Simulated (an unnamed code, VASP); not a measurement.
# Cross-check of ZrF4 between VASP and the unnamed code, part 2 of 2

Aim: how closely do two programs agree when they are given the same cell, functional and k mesh? Of the first pair: The structure shown is the start of the unnamed-code relaxation below; VASP solves that cell, so the two are compared at the walk's first step.

VASP 6.6.1 and the unnamed code.

So far: Set-up; the unnamed code: relaxation, PBEsol with D3(BJ); VASP: single point, PBEsol with D3(BJ), start cell, pair 1.

## (3) VASP: single point, PBEsol with D3(BJ), start cell, pair 1 (continued)

Level of this step: PBEsol with D3(BJ); plane waves and PAW (F, Zr_sv) (VASP).

Numbers of over 12 decimals in the logs are rounded to 6 here.

OUTCAR, selected parts (step 3):

```text
ion  position               nearest neighbor table
   1  0.000  0.000  0.603-   5 1.95
   2  0.000  0.500  0.500-   5 2.12   5 2.12
   3  0.500  0.000  0.500-   5 2.12   5 2.12
   4  0.000  0.000  0.397-   5 1.95
   5  0.000  0.000  0.500-   4 1.95   1 1.95   3 2.12   2 2.12   2 2.12   3 2.12

  LATTYP: Found a simple tetragonal cell.
 ALAT       =     4.2310180000
 C/A-ratio  =     4.4649828954

 Subroutine GETGRP returns: Found 16 space group operations
 (whereof 16 operations were pure point group operations)

The static configuration has the point symmetry D_4h.

 Found     10 irreducible k-points:

   k-points           NKPTS =     10   k-points in BZ     NKDIM =     10   number of bands    NBANDS=     26

   dimension x,y,z NGX =    32 NGY =   32 NGZ =  144
   dimension x,y,z NGXF=    64 NGYF=   64 NGZF=  288

   ENCUT  =  520.0 eV  38.22 Ry    6.18 a.u.   7.87  7.87 35.13*2*pi/ulx,y,z

   NELECT =      40.0000    total number of electrons

 k-points in reciprocal lattice and weights: Automatic mesh
   0.00000000  0.00000000  0.00000000       0.028
   0.16666667  0.00000000  0.00000000       0.111
   0.33333333  0.00000000  0.00000000       0.111
   0.50000000  0.00000000  0.00000000       0.056
   0.16666667  0.16666667  0.00000000       0.111
   0.33333333  0.16666667  0.00000000       0.222
   0.50000000  0.16666667  0.00000000       0.111
   0.33333333  0.33333333  0.00000000       0.111
   0.50000000  0.33333333  0.00000000       0.111
   0.50000000  0.50000000  0.00000000       0.028

 average (electrostatic) potential at core
       1 -83.7996       2 -85.9120       3 -85.9120       4 -83.7997       5 -90.1480

 E-fermi :  -6.1762

 k-point     1 :       0.0000    0.0000    0.0000
  band No.  band energies     occupation
    ...
     16      -9.2396      2.00000
     17      -9.2396      2.00000
     18      -8.6019      2.00000
     19      -8.6019      2.00000
     20      -8.3892      2.00000
     21      -3.9697      0.00000
     22      -2.4145      0.00000
     23      -2.4145      0.00000
     24      -1.7713      0.00000
     25      -1.2803      0.00000
    ...

 k-point     2 :       0.1667    0.0000    0.0000
  band No.  band energies     occupation
    ...
     16      -9.2354      2.00000
     17      -9.0664      2.00000
     18      -8.6413      2.00000
     19      -8.6014      2.00000
     20      -8.3872      2.00000
     21      -3.7153      0.00000
     22      -2.4053      0.00000
     23      -2.2390      0.00000
     24      -1.4658      0.00000
     25      -0.7633      0.00000
    ...

 k-point     3 :       0.3333    0.0000    0.0000
  band No.  band energies     occupation
    ...
     16      -9.2270      2.00000
     17      -8.8271      2.00000
     18      -8.7098      2.00000
     19      -8.5994      2.00000
     20      -8.3854      2.00000
     21      -3.2036      0.00000
     22      -2.3867      0.00000
     23      -1.8637      0.00000
     24      -1.1436      0.00000
     25       0.5195      0.00000
    ...

 Edisp (eV)   -0.19510

  Total      -2.27499    -2.27499    -3.49532     0.00000    -0.00000     0.00000
  in kB     -10.77793   -10.77793   -16.55933     0.00000    -0.00000     0.00000
  external pressure =      -12.71 kB  Pullay stress =        0.00 kB

  energy-cutoff  :      520.00
  volume of cell :      338.19
      direct lattice vectors                 reciprocal lattice vectors
     4.231018000  0.000000000  0.000000000     0.236349739  0.000000000  0.000000000
     0.000000000  4.231018000  0.000000000     0.000000000  0.236349739  0.000000000
     0.000000000  0.000000000 18.891423000     0.000000000  0.000000000  0.052934075

 POSITION                                       TOTAL-FORCE (eV/Angst)
 -----------------------------------------------------------------------------------
      0.00000      0.00000     11.39142         0.000000     -0.000000     -0.847667
      0.00000      2.11551      9.44571        -0.000000      0.000000      0.000000
      2.11551      0.00000      9.44571        -0.000000      0.000000      0.000000
      0.00000      0.00000      7.50000        -0.000000      0.000000      0.847667
      0.00000      0.00000      9.44571        -0.000000      0.000000      0.000000
 -----------------------------------------------------------------------------------
    total drift:                                0.000000      0.000000      0.003536

  FREE ENERGIE OF THE ION-ELECTRON SYSTEM (eV)
  ---------------------------------------------------
  free  energy   TOTEN  =       -34.8757500089 eV

  energy  without entropy=      -34.8757500089  energy(sigma->0) =      -34.87575001

 total charge
# of ion       s       p       d       tot
------------------------------------------
    1        1.744   4.315   0.000   6.059
    2        1.733   4.372   0.000   6.105
    3        1.733   4.372   0.000   6.105
    4        1.744   4.315   0.000   6.059
    5        2.160   6.062   1.297   9.519
--------------------------------------------------
tot          9.115  23.437   1.297  33.848

[... 3 further parts left out ...]
```

The PAW data sets were made with PBE, which is usual practice but a small mismatch for other functionals.

## (4) Comparison

Known differences besides the potentials themselves: the cutoff is 420 eV in the unnamed code and 520 eV in VASP; the unnamed code makes its cores anew for this functional, VASP keeps those of its PBE data sets. Total energies have different zeros and are not compared.

Forces (eV/Å; atoms numbered as in POSCAR):

```tsv
atom	unnamed code x, y, z	VASP x, y, z
F1	0.000, 0.000, -0.992	0.000, 0.000, -0.848
F2	0.000, 0.000, 0.000	0.000, 0.000, 0.000
F3	0.000, 0.000, 0.000	0.000, 0.000, 0.000
F4	0.000, 0.000, 0.992	0.000, 0.000, 0.848
Zr5	0.000, 0.000, 0.000	0.000, 0.000, 0.000
```

The forces differ by 53 meV/Å r.m.s., which is 17.1 % of the r.m.s. force of 0.310 eV/Å (both taken over all components). Where the cell holds vacuum, a pressure given here is an average over it and none of the material.

## (5) the unnamed code: relaxation, PBEsol with D3(BJ)

This run makes the geometry at which the two programs are then compared.

The structure compared here is the end of the unnamed-code relaxation.

This is the run of step 2 again, met here at its other cell.

## (6) VASP: single point, PBEsol with D3(BJ), cell relaxed in part, pair 2

The same cell, functional, mesh and smearing now go to VASP, with its own data sets.

Contents of INCAR:

```
SYSTEM = ZrF4
PREC = Accurate
ENCUT = 600
EDIFF = 1E-06
NELM = 120
ISMEAR = -1
SIGMA = 0.02
LREAL = .FALSE.
ALGO = Normal
GGA = PS
IVDW = 12
NBANDS = 26
LASPH = .TRUE.
LORBIT = 11
LWAVE = .FALSE.
LCHARG = .FALSE.
ISIF = 2
GGA_COMPAT = .FALSE.
EFERMI = MIDGAP
KPAR = 2
```

Contents of POSCAR:

```
ZrF4
1.0
    4.1596078618      0.0000000000      0.0000000000
    0.0000000000      4.1596078618      0.0000000000
    0.0000000000      0.0000000000     18.8914228980
F Zr
4 1
Direct
    0.0000000000      0.0000000000      0.6011331434
    0.0000000000      0.5000000000      0.5000000000
    0.5000000000      0.0000000000      0.5000000000
    0.0000000000      0.0000000000      0.3988668566
    0.0000000000      0.0000000000      0.5000000000
```

Contents of KPOINTS:

```
Automatic mesh
0
Gamma
6 6 1
0 0 0
```

Potentials, in the order of the species: F and Zr_sv (PBE family, release 64).

Launch:

```console
$ mpirun -np 2 vasp_std
```

Output:

```text
[banner, memory and clock lines left out]
running    2 mpi-ranks, on    1 nodes
[...]
[... a notice as in an earlier step ...]

 LDA part: xc-table for (Slater+PW92), standard interpolation
 POSCAR, INCAR and KPOINTS ok, starting setup
[...]
entering main loop
       N       E                     dE             d eps       ncg     rms          rms(c)
DAV:   1     0.448662101968E+03    0.44866E+03   -0.19045E+04   600   0.135E+03
DAV:   2     0.148417707040E+02   -0.43382E+03   -0.42293E+03   812   0.330E+02
DAV:   3    -0.376060647175E+02   -0.52448E+02   -0.52346E+02   618   0.129E+02
DAV:   4    -0.396636523875E+02   -0.20576E+01   -0.20538E+01   950   0.194E+01
[...]
DAV:  16    -0.347394649149E+02   -0.22318E-04   -0.10589E-05   582   0.166E-02    0.266E-03
DAV:  17    -0.347394617864E+02    0.31285E-05   -0.13513E-06   522   0.734E-03    0.424E-03
DAV:  18    -0.347394610489E+02    0.73750E-06   -0.79621E-07   438   0.624E-03
   1 F= -.34942435E+02 E0= -.34942435E+02  d E =0.000000E+00
```

From OUTCAR (step 6):

```text
 Edisp (eV)   -0.20297

  Total      -0.05141    -0.05141     0.42312     0.00000     0.00000     0.00000
  in kB      -0.25199    -0.25199     2.07396     0.00000     0.00000     0.00000
  external pressure =        0.52 kB  Pullay stress =        0.00 kB

 POSITION                                       TOTAL-FORCE (eV/Angst)
 -----------------------------------------------------------------------------------
      0.00000      0.00000     11.35626         0.000000      0.000000      0.167649
      0.00000      2.07980      9.44571         0.000000     -0.000000      0.000000
      2.07980      0.00000      9.44571         0.000000     -0.000000      0.000000
      0.00000      0.00000      7.53516         0.000000     -0.000000     -0.167649
      0.00000      0.00000      9.44571         0.000000     -0.000000      0.000000
 -----------------------------------------------------------------------------------
    total drift:                                0.000000      0.000000      0.000000

  FREE ENERGIE OF THE ION-ELECTRON SYSTEM (eV)
  ---------------------------------------------------
  free  energy   TOTEN  =       -34.9424353069 eV

  energy  without entropy=      -34.9424353069  energy(sigma->0) =      -34.94243531

[... 1 part as in an earlier step ...]

[... 2 further parts left out ...]
[key lines of the parts left out:]
E-fermi :  -5.9858
```

## (7) Comparison

What differs besides the data sets and the points named for the pairs above, as far as they apply: the cutoff is 420 eV in the unnamed code and 600 eV in VASP; the unnamed code's pressure holds a Pulay correction, VASP's none. Total energies have different zeros and are not compared.

Both answers:

```tsv
quantity	unnamed code	VASP	difference
pressure (GPa)	0.00	0.05	-0.05
gap on the k mesh (eV)	4.591	4.554	+0.037
```

Forces (eV/Å; atoms numbered as in POSCAR):

```tsv
atom	unnamed code x, y, z	VASP x, y, z
F1	0.000, 0.000, 0.002	0.000, 0.000, 0.168
F2	0.000, 0.000, 0.000	0.000, 0.000, 0.000
F3	0.000, 0.000, 0.000	0.000, 0.000, 0.000
F4	0.000, 0.000, -0.002	0.000, 0.000, -0.168
Zr5	0.000, 0.000, 0.000	0.000, 0.000, 0.000
```

The forces differ by 60 meV/Å r.m.s., where the r.m.s. force is 0.001 eV/Å in the unnamed code and 0.061 eV/Å in VASP: the atoms lie near their places of rest in the unnamed code, so a percentage would say little (all taken over all components). A gap on the mesh is an upper bound, since the band edges may lie between its points. Where the cell holds vacuum, a pressure given here is an average over it and none of the material.

## (8) Outcome

| Item | Value |
| --- | --- |
| r.m.s. force difference (single point, PBEsol with D3(BJ), start cell, pair 1) | 17 % of the r.m.s. force |
| r.m.s. force difference (single point, PBEsol with D3(BJ), cell relaxed in part, pair 2) | 60 meV/Å |

In words: The r.m.s. force difference is 17 % of the r.m.s. force (single point, PBEsol with D3(BJ), start cell, pair 1), beyond the 3 % picked in this series as the mark of a large difference. What causes the difference of the single point, PBEsol with D3(BJ), start cell, pair 1 pair stays open here. What causes the difference of the single point, PBEsol with D3(BJ), cell relaxed in part, pair 2 pair stays open here. How closely two codes agree says nothing of how well the functional describes the real material.

[Lines on the potential files, build, host, timing and source positions are cut from VASP's logs without a mark.]

[Logs are printed without paths, hosts, clocks, repeated set-up lines and the standing remarks that a program may print on its own settings, such as how far it seeks lower states.]

[Hosts, paths, dates, database ids (printed as entryN), source tags and the programs' standing remarks are cut or masked in the printed files.]

[VASP runs that did not converge can be left out without a line of their own.]
